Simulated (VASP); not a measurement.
# KRb2ScF6 (I4/m) in VASP: single point with r2SCAN

Aim: the single point of KRb2ScF6 with r2SCAN.

Program: VASP 6.6.1. These are calculated values, not measurements. Logs are shortened: lines on timing, memory, paths and dates and some standing lists are left out, and cuts for length are marked.

### Step 1. The cell of the first run

Symmetry: I4/m, No. 87, tetragonal system. The conventional cell has a = 6.299 Å, b = 6.299 Å, c = 9.156 Å, α = 90.00°, β = 90.00°, γ = 90.00°. Within 3.4 Å of K (site symmetry 4/m) lie 6 F at 2.55 Å. Rb (site symmetry -4) has 12 F at 2.87 to 3.58 Å and 4 K at 3.89 Å and 4 Sc at 3.89 Å within 3.9 Å. Within 2.7 Å of Sc (site symmetry 4/m) lie 6 F at 2.02 Å. Within 2.7 Å of F (site symmetry 4) lie 1 Sc at 2.02 Å and 1 K at 2.55 Å. Within 2.7 Å of F (site symmetry m) lie 1 Sc at 2.02 Å and 1 K at 2.55 Å.

### Step 2. Single point, r2SCAN

Input file POSCAR:

```
KRb2ScF6
1.0
   -3.1494808100      3.1494808100      4.5781319600
    3.1494808100     -3.1494808100      4.5781319600
    3.1494808100      3.1494808100     -4.5781319600
K Rb Sc F
1 2 1 6
Direct
    0.5000000000      0.5000000000      0.0000000000
    0.2500000000      0.7500000000      0.5000000000
    0.7500000000      0.2500000000      0.5000000000
    0.0000000000      0.0000000000      0.0000000000
    0.2211418100      0.2211418100      0.0000000000
    0.7788581900      0.7788581900      0.0000000000
    0.2763734200      0.1620208600      0.4383942800
    0.1620208600      0.7236265800      0.8856474300
    0.7236265800      0.8379791400      0.5616057200
    0.8379791400      0.2763734200      0.1143525700
```

Input file INCAR.step1:

```
SYSTEM = KRb2ScF6
ALGO = Normal
EDIFF = 1E-4
ENCUT = 520
GGA = PE
ISMEAR = -1
LASPH = .TRUE.
LCHARG = .FALSE.
LREAL = .FALSE.
LWAVE = .TRUE.
NBANDS = 51
NELM = 80
PREC = Accurate
SIGMA = 0.02
```

Input file INCAR.step2:

```
SYSTEM = KRb2ScF6
ALGO = Normal
EDIFF = 1E-7
ENCUT = 520
ISIF = 2
ISMEAR = -1
ISTART = 1
LASPH = .TRUE.
LCHARG = .FALSE.
LMIXTAU = .TRUE.
LREAL = .FALSE.
LWAVE = .FALSE.
METAGGA = R2SCAN
NBANDS = 51
NELM = 80
PREC = Accurate
SIGMA = 0.02
```

Input file KPOINTS:

```
k-points
0
G
  6 6 6
  0 0 0
```

Potentials or basis: VASP PAW PBE potentials, release 64 (K_sv, Rb_sv, Sc_sv, F).

The run is started by

```console
> cat potpaw_PBE.64/K_sv/POTCAR potpaw_PBE.64/Rb_sv/POTCAR potpaw_PBE.64/Sc_sv/POTCAR potpaw_PBE.64/F/POTCAR > POTCAR
> cp INCAR.step1 INCAR
> mpirun -np 1 vasp_std > vasp.out
> cp INCAR.step2 INCAR
> mpirun -np 1 vasp_std > vasp.out
```

OUTCAR:

```text
SYSTEM = KRb2ScF6
   EDIFF = 1E-7
   ENCUT = 520
   ISIF = 2
   ISMEAR = -1
   ISTART = 1
   LASPH = .TRUE.
   LREAL = .FALSE.
   METAGGA = R2SCAN
   NELM = 80
   PREC = Accurate

 ion  position               nearest neighbor table
   1  0.500  0.500  0.000-   9 2.55   7 2.55  10 2.55   8 2.55   6 2.55   5 2.55   2 3.89   2 3.89
                             3 3.89   2 3.89   3 3.89   3 3.89   2 3.89   3 3.89
   2  0.250  0.750  0.500-   8 2.87   7 2.87   9 2.87  10 2.87   6 3.16   5 3.16   6 3.16   5 3.16
                             9 3.58   7 3.58  10 3.58   8 3.58   4 3.89   1 3.89   1 3.89   4 3.89
   3  0.750  0.250  0.500-  10 2.87   9 2.87   7 2.87   8 2.87   6 3.16   5 3.16   6 3.16   5 3.16
                             7 3.58   9 3.58   8 3.58  10 3.58   4 3.89   1 3.89   4 3.89   1 3.89
   4  0.000  0.000  0.000-   7 2.02   9 2.02   8 2.02  10 2.02   5 2.02   6 2.02   2 3.89   3 3.89
                             3 3.89   2 3.89   2 3.89   3 3.89   3 3.89   2 3.89
   5  0.221  0.221  0.000-   4 2.02   1 2.55   3 3.16   2 3.16   2 3.16   3 3.16
   6  0.779  0.779  0.000-   4 2.02   1 2.55   3 3.16   2 3.16   3 3.16   2 3.16
   7  0.276  0.162  0.438-   4 2.02   1 2.55   3 2.87   2 2.87   3 3.58   2 3.58
   8  0.162  0.724  0.886-   4 2.02   1 2.55   2 2.87   3 2.87   3 3.58   2 3.58
   9  0.724  0.838  0.562-   4 2.02   1 2.55   2 2.87   3 2.87   2 3.58   3 3.58
  10  0.838  0.276  0.114-   4 2.02   1 2.55   3 2.87   2 2.87   2 3.58   3 3.58

  LATTYP: Found a body centered tetragonal cell.
 ALAT       =     6.2989616200
 C/A-ratio  =     1.4536148134

  Lattice vectors:

 A1 = (  -3.1494808100,   3.1494808100,   4.5781319600)
 A2 = (   3.1494808100,  -3.1494808100,   4.5781319600)
 A3 = (   3.1494808100,   3.1494808100,  -4.5781319600)

Analysis of symmetry for initial positions (statically):
=====================================================================
 Subroutine PRICEL returns:
 Original cell was already a primitive cell.

 Routine SETGRP: Setting up the symmetry group for a
 body centered tetragonal supercell.

 Subroutine GETGRP returns: Found  8 space group operations
 (whereof  8 operations were pure point group operations)
 out of a pool of 16 trial point group operations.

The static configuration has the point symmetry C_4h.

Analysis of symmetry for dynamics (positions and initial velocities):
=====================================================================
 Subroutine PRICEL returns:
 Original cell was already a primitive cell.

 Routine SETGRP: Setting up the symmetry group for a
[... 125 lines left out ...]
   NSW    =      0    number of steps for IOM
   IBRION =     -1    ionic relax: 0-MD 1-quasi-New 2-CG
   NFREE  =      0    steps in history (QN), initial steepest desc. (CG)
   ISIF   =      2    stress and relaxation
   ISYM   =      2    0-nonsym 1-usesym 2-fastsym
   POTIM  = 0.5000    time-step for ionic-motion
   TEBEG  =    0.0;   TEEND  =   0.0 temperature during run
   PSTRESS=    0.0 pullay stress
   NELECT =      80.0000    total number of electrons
   NUPDOWN=      -1.0000    fix difference up-down
   EMIN   =  10.00;   EMAX   =-10.00  energy-range for DOS
   EFERMI =   0.00;   METHOD = LEGACY
   ISMEAR =    -1;   SIGMA  =   0.02  broadening in eV -4-tet -1-fermi 0-gaus
   EFERMI_NEDOS =   21; number of points for ismear=-14 and -15
   IALGO  =     38    algorithm
   IMIX   =      4    mixing-type and parameters
     AMIX     =   0.40;   BMIX     =  1.00
     AMIX_MAG =   1.60;   BMIX_MAG =  1.00
  volume/ion in A,a.u.               =      18.16       122.58
  Fermi-wavevector in a.u.,A,eV,Ry     =   1.245555  2.353757 21.108162  1.551406
  Thomas-Fermi vector in A             =   2.379772
   LORBIT       =      0    0 simple, 1 ext, 2 COOP (PROOUT), +10 PAW based schemes
   METAGGA = R2SCAN    functional components
   LHFCALC =     F    Hartree Fock is set to
   AEXX    =    0.0000 exact exchange contribution
   IVDW    =     0    specifies the selected vdW correction
   LEPSILON=     F    determine dielectric tensor
   LRPA    =     F    only Hartree local field effects (RPA)
 non-spin polarized calculation
  energy-cutoff  :      520.00
  volume of cell :      181.65
 maximum number of plane-waves:      4929
   NGX = 23   NGY = 23   NGZ = 23

 number of electron      79.9999968 magnetization

 Free energy of the ion-electron system (eV)
  ---------------------------------------------------
  ext. energy  EPLUGINS =         0.00000000
  ---------------------------------------------------
  free energy    TOTEN  =       -99.41322655 eV

  energy without entropy =      -99.41322655  energy(sigma->0) =      -99.41322655

 E-fermi :  -2.7885     XC(G=0):  -9.1059

 val. band max:       -3.2934214430   @ k =   0.5000   0.0000   0.0000
 cond. band min:       4.2437449059   @ k =   0.0000   0.0000   0.0000
 fundamental gap:      7.5371663489
 Fermi energy:        -2.7885166061

 k-point     1 :       0.0000    0.0000    0.0000
  band No.  band energies     occupation
      1     -50.4930      2.00000
      2     -29.5107      2.00000
      3     -28.4832      2.00000
      4     -28.4832      2.00000
      5     -28.4787      2.00000
      6     -26.6022      2.00000
[... 1285 lines left out ...]
     50       7.6966      0.00000
     51       8.1130      0.00000

 [... further k-points ...]
[... 5 lines left out ...]
  --------------------------------------------------------------------------------------
  -------------------------------------------------------------------------------------
  Total        0.2468994      0.2468994      0.2498955     -0.0000002      0.0000000      0.0000000
  in kB        2.1777317      2.1777317      2.2041584     -0.0000014      0.0000000      0.0000000
  external PRESSURE =       2.1865406 kB  Pullay stress =       0.0000000 kB

 VOLUME and BASIS-vectors are now :
 -----------------------------------------------------------------------------
  energy-cutoff  :      520.00
  volume of cell :      181.65
      direct lattice vectors                 reciprocal lattice vectors
    -3.149480810  3.149480810  4.578131960     0.000000000  0.158756325  0.109214851
     3.149480810 -3.149480810  4.578131960     0.158756325  0.000000000  0.109214851
     3.149480810  3.149480810 -4.578131960     0.158756325  0.158756325  0.000000000

 POSITION                                       TOTAL-FORCE (eV/Angst)
 -----------------------------------------------------------------------------------
      0.00000      0.00000      4.57813        -0.000000     -0.000000     -0.000000
      3.14948      0.00000      2.28907        -0.000000     -0.000000     -0.000000
      0.00000      3.14948      2.28907        -0.000000     -0.000000     -0.000000
      0.00000      0.00000      0.00000        -0.000000     -0.000000     -0.000000
      0.00000      0.00000      2.02483        -0.000000     -0.000000      0.084321
      0.00000      0.00000      7.13143        -0.000000     -0.000000     -0.084321
      1.02056      1.74087      0.00000         0.045634      0.077779     -0.000000
      4.55810      1.02056      0.00000        -0.077779      0.045634     -0.000000
      2.12892      1.40862      4.57813        -0.045634     -0.077779      0.000000
     -1.40862      2.12892      4.57813         0.077779     -0.045634     -0.000000
 -----------------------------------------------------------------------------------
    total drift:                               -0.000000     -0.000000      0.000000

  FREE ENERGIE OF THE ION-ELECTRON SYSTEM (eV)
  ---------------------------------------------------
  free  energy   TOTEN  =       -99.4132265537 eV

  energy  without entropy=      -99.4132265537  energy(sigma->0) =      -99.41322655
```

OUTCAR.step1:

```text
SYSTEM = KRb2ScF6
   EDIFF = 1E-4
   ENCUT = 520
   GGA = PE
   ISMEAR = -1
   LASPH = .TRUE.
   LREAL = .FALSE.
   NELM = 80
[... 1550 lines left out ...]
      4.55810      1.02056      0.00000        -0.166263      0.087716     -0.000000
      2.12892      1.40862      4.57813        -0.087716     -0.166263     -0.000000
     -1.40862      2.12892      4.57813         0.166263     -0.087716     -0.000000
 -----------------------------------------------------------------------------------
    total drift:                               -0.000000     -0.000000      0.000000

  FREE ENERGIE OF THE ION-ELECTRON SYSTEM (eV)
  ---------------------------------------------------
  free  energy   TOTEN  =       -53.0456436248 eV

  energy  without entropy=      -53.0456436248  energy(sigma->0) =      -53.04564362
```

OSZICAR.step1:

```text
N       E                     dE             d eps       ncg     rms          rms(c)
DAV:   1     0.992438547613E+03    0.99244E+03   -0.37799E+04  3672   0.152E+03
DAV:   2     0.371763830210E+02   -0.95526E+03   -0.92873E+03  4440   0.448E+02
DAV:   3    -0.538939497494E+02   -0.91070E+02   -0.90181E+02  4581   0.156E+02
DAV:   4    -0.609279128079E+02   -0.70340E+01   -0.70129E+01  6312   0.400E+01
DAV:   5    -0.611319362864E+02   -0.20402E+00   -0.20385E+00  5616   0.541E+00    0.195E+01
DAV:   6    -0.529645598215E+02    0.81674E+01   -0.31757E+01  5400   0.405E+01    0.915E+00
DAV:   7    -0.531076309046E+02   -0.14307E+00   -0.36491E+00  5040   0.879E+00    0.546E+00
DAV:   8    -0.530717736500E+02    0.35857E-01   -0.73348E-01  4720   0.466E+00    0.124E+00
DAV:   9    -0.530429804650E+02    0.28793E-01   -0.14128E-01  5976   0.215E+00    0.402E-01
DAV:  10    -0.530467204252E+02   -0.37400E-02   -0.26898E-02  5600   0.140E+00    0.328E-01
DAV:  11    -0.530454825709E+02    0.12379E-02   -0.74827E-03  5384   0.776E-01    0.106E-01
DAV:  12    -0.530456509973E+02   -0.16843E-03   -0.12299E-03  5304   0.230E-01    0.411E-02
DAV:  13    -0.530456436248E+02    0.73725E-05   -0.67466E-05  3032   0.683E-02
   1 F= -.53045644E+02 E0= -.53045644E+02  d E =-.405590E-13
```

Wall time 43 min (1 thread of Intel Xeon 8259CL, shared host); peak memory 0.57 GiB.

What came out:

| Property | Result |
| --- | --- |
| Free energy | -99.4132 eV |
| Pressure | 0.2 GPa |
| Largest force | 0.090 eV/Å |
| Band gap on the k mesh | 7.54 eV (least direct gap 7.60 eV) |

Forces in eV/Å, atoms in the order of the input:
```
K    0.000  0.000  0.000
Rb   0.000  0.000  0.000
Rb   0.000  0.000  0.000
Sc   0.000  0.000  0.000
F    0.000  0.000  0.084
F    0.000  0.000 -0.084
F    0.046  0.078  0.000
F   -0.078  0.046  0.000
F   -0.046 -0.078  0.000
F    0.078 -0.046  0.000
```

Caveat: the PAW data sets were made with another functional, which shifts forces and pressure a little. A k mesh can miss the band edges.
